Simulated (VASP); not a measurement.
Here is a VASP 6.6.1 calculation.

The input INCAR:

```
ALGO = Normal
EDIFF = 1E-7
ENCUT = 520
GGA = PE
ISIF = 2
ISMEAR = -1
ISPIN = 2
LASPH = True
LCHARG = False
LMAXMIX = 4
LORBIT = 11
LREAL = False
LWAVE = False
MAGMOM = 2 2 0
NBANDS = 25
NELM = 150
PREC = Accurate
SIGMA = 0.05
```

File KPOINTS:

```
k-points
0
Gamma
  12 12 4
```

File POSCAR:

```
Co2Pd
1.0
    2.6379305300      0.0000000000      0.0000000000
   -1.3189652600      2.2845148500      0.0000000000
    0.0000000000      0.0000000000      6.3193440000
Co Pd
2 1
Direct
    0.3297240200      0.6675986000      0.6514237800
    0.6630573600      0.3342652600      0.3509797800
    0.0072186300      0.9981361400      0.9975964400
```

Potentials or basis: VASP PAW PBE potentials, release 64 (Co, Pd).

The run is started by

```console
$ cat potpaw_PBE.64/Co/POTCAR potpaw_PBE.64/Pd/POTCAR > POTCAR
$ mpirun -np 1 vasp_std > vasp.out
```

(1) Predict the largest force.

(2) Predict the site moments.

(3) Predict the pressure.

Results:

(1) 0.195 eV/Å.

(2) Co +1.81; Pd +0.21 μB.

(3) -1.6 GPa.

The PBE single point behind this (3 atoms in its input) took 12 min (wall time) on one MPI rank of Intel Xeon Platinum 8175M (Skylake/Cascade Lake). The host was shared, so the time is rough.
